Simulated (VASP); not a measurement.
# RbLuS2 (R-3m) in VASP: notebook

The runs below take RbLuS2 through relaxation of the atoms, with PBEsol.

Everything below comes from runs of VASP 6.6.1. Logs are shortened: lines on timing, memory, paths and dates and some standing lists are left out, and cuts for length are marked.

## (1) The cell of the first run

It takes space group R-3m (No. 166, trigonal). Conventional cell: a = 3.935 Å, b = 3.935 Å, c = 22.505 Å, α = 90.00°, β = 90.00°, γ = 120.00°. Rb (site symmetry -3m) has 6 S at 3.25 Å and 6 Rb at 3.93 Å and 6 Lu at 4.39 Å within 4.4 Å. Within 3.5 Å of Lu (site symmetry -3m) lie 6 S at 2.68 Å. S (site symmetry 3m) has 3 Lu at 2.68 Å and 3 Rb at 3.25 Å within 3.5 Å.

## (2) Relaxation of the atoms, PBEsol (z stretched by -0.5 %, x and y held)

INCAR reads:

```
PREC = Accurate
ENCUT = 520
EDIFF = 1E-6
ISMEAR = 0
SIGMA = 0.01
LREAL = F
LASPH = T
NELM = 100
ALGO = Normal
ISIF = 2
LWAVE = F
LCHARG = F
GGA = PS
IBRION = 2
NSW = 50
EDIFFG = -0.002
```

KPOINTS reads:

```
Automatic mesh
0
Gamma
  6 6 6
```

POSCAR reads:

```
RbLuS2
1.0
    1.9673889618      1.1358725467      7.5016560834
   -1.9673889618      1.1358725467      7.5016560834
    0.0000000000     -2.2717450934      7.5016560834
Rb Lu S
1 1 2
Direct
    0.0000000000      0.0000000000      0.0000000000
    0.5000000000      0.5000000000      0.5000000000
    0.2302354638      0.2302354638      0.2302354638
    0.7697645362      0.7697645362      0.7697645362
```

Potentials or basis: VASP PAW PBE potentials, release 64 (Rb_sv, Lu, S).

The run is started by

```bash
> cat potpaw_PBE.64/Rb_sv/POTCAR potpaw_PBE.64/Lu/POTCAR potpaw_PBE.64/S/POTCAR > POTCAR
> mpirun -np 1 vasp_std > vasp.out
```

OUTCAR:

```text
PREC = Accurate
   ENCUT = 520
   EDIFF = 1E-6
   ISMEAR = 0
   LREAL = F
   LASPH = T
   NELM = 100
   ISIF = 2
   GGA = PS
   IBRION = 2
   NSW = 50
   EDIFFG = -0.002

 ion  position               nearest neighbor table
   1  0.000  0.000  0.000-   4 3.25   4 3.25   3 3.25   3 3.25   4 3.25   3 3.25   2 4.39   2 4.39
                             2 4.39   2 4.39   2 4.39   2 4.39
   2  0.500  0.500  0.500-   3 2.68   3 2.68   4 2.68   4 2.68   3 2.68   4 2.68   1 4.39   1 4.39
                             1 4.39   1 4.39   1 4.39   1 4.39
   3  0.230  0.230  0.230-   2 2.68   2 2.68   2 2.68   1 3.25   1 3.25   1 3.25
   4  0.770  0.770  0.770-   2 2.68   2 2.68   2 2.68   1 3.25   1 3.25   1 3.25

  LATTYP: Found a trigonal (rhomboedric) cell.
 ALAT       =     7.8380909514
 COS(alpha) =     0.8739943964

  Lattice vectors:

 A1 = (   1.9673889618,   1.1358725467,   7.5016560834)
 A2 = (  -1.9673889618,   1.1358725467,   7.5016560834)
 A3 = (   0.0000000000,  -2.2717450934,   7.5016560834)

Analysis of symmetry for initial positions (statically):
=====================================================================
 Subroutine PRICEL returns:
 Original cell was already a primitive cell.

 Routine SETGRP: Setting up the symmetry group for a
 trigonal (rhombohedral) supercell.

 Subroutine GETGRP returns: Found 12 space group operations
 (whereof 12 operations were pure point group operations)
 out of a pool of 12 trial point group operations.

The static configuration has the point symmetry D_3d.

Analysis of symmetry for dynamics (positions and initial velocities):
=====================================================================
 Subroutine PRICEL returns:
 Original cell was already a primitive cell.

 Routine SETGRP: Setting up the symmetry group for a
 trigonal (rhombohedral) supercell.

 Subroutine GETGRP returns: Found 12 space group operations
 (whereof 12 operations were pure point group operations)
 out of a pool of 12 trial point group operations.

The dynamic configuration has the point symmetry D_3d.

 Subroutine INISYM returns: Found 12 space group operations
 (whereof 12 operations are pure point group operations),
 and found     1 'primitive' translations

----------------------------------------------------------------------------------------

                                     Primitive cell

  volume of cell :     100.5838

  direct lattice vectors                    reciprocal lattice vectors
     1.967388962  1.135872547  7.501656083     0.254143949  0.146730077  0.044434633
    -1.967388962  1.135872547  7.501656083    -0.254143949  0.146730077  0.044434633
     0.000000000 -2.271745093  7.501656083     0.000000000 -0.293460155  0.044434633

  length of vectors
     7.838090951  7.838090951  7.838090951     0.296805153  0.296805153  0.296805153

  position of ions in fractional coordinates (direct lattice)
     0.000000000  0.000000000  0.000000000
     0.500000000  0.500000000  0.500000000
     0.230235464  0.230235464  0.230235464
     0.769764536  0.769764536  0.769764536

  ion indices of the primitive-cell ions
   primitive index   ion index
                 1           1
                 2           2
                 3           3
                 4           4

----------------------------------------------------------------------------------------

 KPOINTS: Automatic mesh

Automatic generation of k-mesh.
 Grid dimensions read from file:
 generate k-points for:    6    6    6

 Generating k-lattice:

  Cartesian coordinates                     Fractional coordinates (reciprocal lattice)
     0.042357325  0.024455013  0.007405772     0.166666667  0.000000000  0.000000000
    -0.042357325  0.024455013  0.007405772     0.000000000  0.166666667  0.000000000
     0.000000000 -0.048910026  0.007405772     0.000000000  0.000000000  0.166666667

  Length of vectors
     0.049467526  0.049467526  0.049467526

  Shift w.r.t. Gamma in fractional coordinates (k-lattice)
     0.000000000  0.000000000  0.000000000

 Subroutine IBZKPT returns following result:
 ===========================================

 Found     32 irreducible k-points:

 Following reciprocal coordinates:
            Coordinates               Weight
  0.000000  0.000000  0.000000      1.000000
  0.166667  0.000000 -0.000000      6.000000
  0.333333  0.000000 -0.000000      6.000000
  0.500000  0.000000 -0.000000      3.000000
  0.166667  0.166667 -0.000000      6.000000
  0.333333  0.166667 -0.000000     12.000000
[... 16 lines left out ...]
  0.500000  0.500000  0.166667      6.000000
 -0.333333  0.500000  0.166667     12.000000
 [... further k-points ...]
   k-points           NKPTS =     32   k-points in BZ     NKDIM =     32   number of bands    NBANDS=     27
   number of dos      NEDOS =    301   number of ions     NIONS =      4
   total plane-waves  NPLWV = 216000
   dimension x,y,z NGX =    60 NGY =   60 NGZ =   60
   dimension x,y,z NGXF=   120 NGYF=  120 NGZF=  120
   ions per type =               1   1   2
   NGX,Y,Z   is equivalent  to a cutoff of  12.73, 12.73, 12.73 a.u.
   NGXF,Y,Z  is equivalent  to a cutoff of  25.45, 25.45, 25.45 a.u.
 SYSTEM =  unknown system
   PREC   = accura    normal or accurate (medium, high low for compatibility)
   ISTART =      0    job   : 0-new  1-cont  2-samecut
   ICHARG =      2    charge: 1-file 2-atom 10-const
   ISPIN  =      1    spin polarized calculation?
   LNONCOLLINEAR =      F non collinear calculations
   LSORBIT =      F    spin-orbit coupling
   LASPH  =      T    aspherical Exc in radial PAW
   ENCUT  =  520.0 eV  38.22 Ry    6.18 a.u.  14.57 14.57 14.57*2*pi/ulx,y,z
   NELM   =    100;   NELMIN=  2; NELMDL= -5     # of ELM steps
   EDIFF  = 0.1E-05   stopping-criterion for ELM
   LREAL  =      F    real-space projection
   EDIFFG = -.2E-02   stopping-criterion for IOM
   NSW    =     50    number of steps for IOM
   IBRION =      2    ionic relax: 0-MD 1-quasi-New 2-CG
   NFREE  =      1    steps in history (QN), initial steepest desc. (CG)
   ISIF   =      2    stress and relaxation
   ISYM   =      2    0-nonsym 1-usesym 2-fastsym
   POTIM  = 0.5000    time-step for ionic-motion
   TEBEG  =    0.0;   TEEND  =   0.0 temperature during run
   PSTRESS=    0.0 pullay stress
   NELECT =      46.0000    total number of electrons
   NUPDOWN=      -1.0000    fix difference up-down
   EMIN   =  10.00;   EMAX   =-10.00  energy-range for DOS
   EFERMI =   0.00;   METHOD = LEGACY
   ISMEAR =     0;   SIGMA  =   0.01  broadening in eV -4-tet -1-fermi 0-gaus
   EFERMI_NEDOS =   21; number of points for ismear=-14 and -15
   IALGO  =     38    algorithm
   IMIX   =      4    mixing-type and parameters
     AMIX     =   0.40;   BMIX     =  1.00
     AMIX_MAG =   1.60;   BMIX_MAG =  1.00
  volume/ion in A,a.u.               =      25.15       169.69
  Fermi-wavevector in a.u.,A,eV,Ry     =   1.261299  2.383509 21.645169  1.590875
  Thomas-Fermi vector in A             =   2.394765
   LORBIT       =      0    0 simple, 1 ext, 2 COOP (PROOUT), +10 PAW based schemes
   GGA     = PS    functional components
   LHFCALC =     F    Hartree Fock is set to
   AEXX    =    0.0000 exact exchange contribution
   IVDW    =     0    specifies the selected vdW correction
   LEPSILON=     F    determine dielectric tensor
   LRPA    =     F    only Hartree local field effects (RPA)
 conjugate gradient relaxation of ions
 non-spin polarized calculation
 Gauss-broadening in eV      SIGMA  =   0.01
  energy-cutoff  :      520.00
  volume of cell :      100.58
 maximum number of plane-waves:      2739
 NGX is ok and might be reduce to    60
   NGX = 29   NGY = 29   NGZ = 29

--------------------------------------- Ionic step        1  -------------------------------------------

 number of electron      45.9999998 magnetization

 Free energy of the ion-electron system (eV)
  ---------------------------------------------------
  ext. energy  EPLUGINS =         0.00000000
  ---------------------------------------------------
  free energy    TOTEN  =       -22.11932377 eV

  energy without entropy =      -22.11932377  energy(sigma->0) =      -22.11932377

------------------------ aborting loop because EDIFF is reached ----------------------------------------

  FORCE on cell =-STRESS in cart. coord.  units (eV):
  Direction    XX          YY          ZZ          XY          YZ          ZX
  --------------------------------------------------------------------------------------
  -------------------------------------------------------------------------------------
  Total        0.2097549      0.2097549      0.4506417      0.0000000     -0.0000000      0.0000000
  in kB        3.3411376      3.3411376      7.1781692      0.0000000     -0.0000000      0.0000000
  external PRESSURE =       4.6201481 kB  Pullay stress =       0.0000000 kB
[... 61 lines left out ...]
  energy  without entropy=      -22.1195340756  energy(sigma->0) =      -22.11953408

--------------------------------------- Ionic step        3  -------------------------------------------

 number of electron      45.9999998 magnetization

 Free energy of the ion-electron system (eV)
  ---------------------------------------------------
  ext. energy  EPLUGINS =         0.00000000
  ---------------------------------------------------
  free energy    TOTEN  =       -22.11962446 eV

  energy without entropy =      -22.11962446  energy(sigma->0) =      -22.11962446

 E-fermi :   2.0868     XC(G=0):  -9.6131

 val. band max:        1.9669307248   @ k =   0.0000   0.0000   0.0000
 cond. band min:       4.0339473321   @ k =   0.5000   0.5000  -0.0000
 fundamental gap:      2.0670166073
 Fermi energy:         2.0868468123

 k-point     1 :       0.0000    0.0000    0.0000
  band No.  band energies     occupation
      1     -52.9526      2.00000
      2     -23.9597      2.00000
      3     -23.7009      2.00000
      4     -23.5820      2.00000
      5     -23.5820      2.00000
      6      -9.8842      2.00000
[... 709 lines left out ...]
     26       7.2326      0.00000
     27       7.8640      0.00000

 [... further k-points ...]

------------------------ aborting loop because EDIFF is reached ----------------------------------------

  FORCE on cell =-STRESS in cart. coord.  units (eV):
  Direction    XX          YY          ZZ          XY          YZ          ZX
  --------------------------------------------------------------------------------------
  -------------------------------------------------------------------------------------
  Total        0.1557044      0.1557044      0.3889280      0.0000000     -0.0000000      0.0000000
  in kB        2.4801801      2.4801801      6.1951457      0.0000000     -0.0000000      0.0000000
  external PRESSURE =       3.7185019 kB  Pullay stress =       0.0000000 kB
[... 19 lines left out ...]
  FREE ENERGIE OF THE ION-ELECTRON SYSTEM (eV)
  ---------------------------------------------------
  free  energy   TOTEN  =       -22.1196244623 eV

  energy  without entropy=      -22.1196244623  energy(sigma->0) =      -22.11962446

 reached required accuracy - stopping structural energy minimisation
```

Wall time 14 min (1 thread of Intel Xeon (Emerald Rapids), shared host); peak memory 0.59 GiB.

What came out:

```yaml
Free_energy: -22.1196 eV
Energy_gained_by_relaxing: 0.1 meV/atom
Ionic_steps: 3
Pressure_after_relaxing: 0.4 GPa
Band_gap_on_the_k_mesh: 2.07 eV (least direct gap 2.90 eV)
```

The path:
| step | energy change (eV) | largest force (eV/Å) | pressure (GPa) |
| --- | --- | --- | --- |
| 1 | 0.0000 | 0.0531 | 0.46 |
| 2 | -0.0002 | 0.0291 | 0.42 |
| 3 | -0.0003 | 0.0001 | 0.37 |

Final structure:
```
Rb Lu S
1.0
     1.96739    1.13587    7.50166
    -1.96739    1.13587    7.50166
     0.00000   -2.27175    7.50166
Rb Lu S
1 1 2
Direct
  0.00000 0.00000 0.00000
  0.50000 0.50000 0.50000
  0.23049 0.23049 0.23049
  0.76951 0.76951 0.76951
```

Levels at points of the mesh, in eV from the valence-band top:
```
           k point  band 21  band 22  band 23  band 24  band 25  band 26
(0.00, 0.00, 0.00)    -0.27     0.00     0.00     3.15     3.63     3.63
(0.50, 0.00, 0.00)    -1.45    -1.33    -0.98     2.60     4.12     5.26
(0.50, 0.50, 0.00)    -1.66    -0.84    -0.83     2.07     4.65     5.62
(0.50, 0.50, 0.50)    -1.16    -0.11    -0.11     3.69     3.71     3.71
```

Caveat: the cell differs from its parent crystal (z stretched by -0.5 %, x and y held); the PAW data sets were made with another functional, which shifts forces and pressure a little; spin-orbit coupling is left out, which moves the levels of the heavy elements.

## (3) Relaxation of the atoms, PBEsol (z stretched by +0.5 %, x and y held)

INCAR reads:

```
PREC = Accurate ; ENCUT = 520
EDIFF = 1E-6 ; ISMEAR = 0
SIGMA = 0.01 ; LREAL = F
LASPH = T ; NELM = 100
ALGO = Normal ; ISIF = 2
LWAVE = F ; LCHARG = F
GGA = PS ; IBRION = 2
NSW = 50 ; EDIFFG = -0.002
```

KPOINTS is that of step 2.

POSCAR reads:

```
RbLuS2
1.0
    1.9673889618      1.1358725467      7.5770496119
   -1.9673889618      1.1358725467      7.5770496119
    0.0000000000     -2.2717450934      7.5770496119
Rb Lu S
1 1 2
Direct
    0.0000000000      0.0000000000      0.0000000000
    0.5000000000      0.5000000000      0.5000000000
    0.2302354638      0.2302354638      0.2302354638
    0.7697645362      0.7697645362      0.7697645362
```

Potentials or basis: VASP PAW PBE potentials, release 64 (Rb_sv, Lu, S).

The run is started by

```bash
> cat potpaw_PBE.64/Rb_sv/POTCAR potpaw_PBE.64/Lu/POTCAR potpaw_PBE.64/S/POTCAR > POTCAR
> mpirun -np 1 vasp_std > vasp.out
```

It took 11 min on 1 thread of Intel Xeon (Emerald Rapids), shared host; peak memory 0.58 GiB.

The run converged. Its results:

```
Free energy               : -22.1209 eV
Energy gained by relaxing : 0.0 meV/atom
Ionic steps               : 3
Pressure after relaxing   : -0.1 GPa
Band gap on the k mesh    : 2.07 eV (least direct gap 2.91 eV)
```

Stress tensor (GPa, compression positive):
```
-0.04  0.00  0.00
 0.00 -0.04  0.00
 0.00  0.00 -0.32
```

Final structure:
```yaml
crystal:
  lattice:
    - [1.96739, 1.13587, 7.57705]
    - [-1.96739, 1.13587, 7.57705]
    - [0.00000, -2.27175, 7.57705]
  atoms:
    - { symbol: Rb, position: [0.00000, 0.00000, 0.00000] }
    - { symbol: Lu, position: [0.50000, 0.50000, 0.50000] }
    - { symbol: S, position: [0.23020, 0.23020, 0.23020] }
    - { symbol: S, position: [0.76980, 0.76980, 0.76980] }
```

Levels at points of the mesh, in eV from the valence-band top:
```
           k point  band 21  band 22  band 23  band 24  band 25  band 26
(0.00, 0.00, 0.00)    -0.31     0.00     0.00     3.04     3.64     3.64
(0.50, 0.00, 0.00)    -1.47    -1.34    -0.97     2.59     4.08     5.26
(0.50, 0.50, 0.00)    -1.64    -0.86    -0.84     2.07     4.60     5.58
(0.50, 0.50, 0.50)    -1.18    -0.10    -0.10     3.69     3.71     3.71
```

Caveat: the cell differs from its parent crystal (z stretched by +0.5 %, x and y held); the PAW data sets were made with another functional, which shifts forces and pressure a little; spin-orbit coupling is left out, which moves the levels of the heavy elements. A k mesh can miss the band edges.
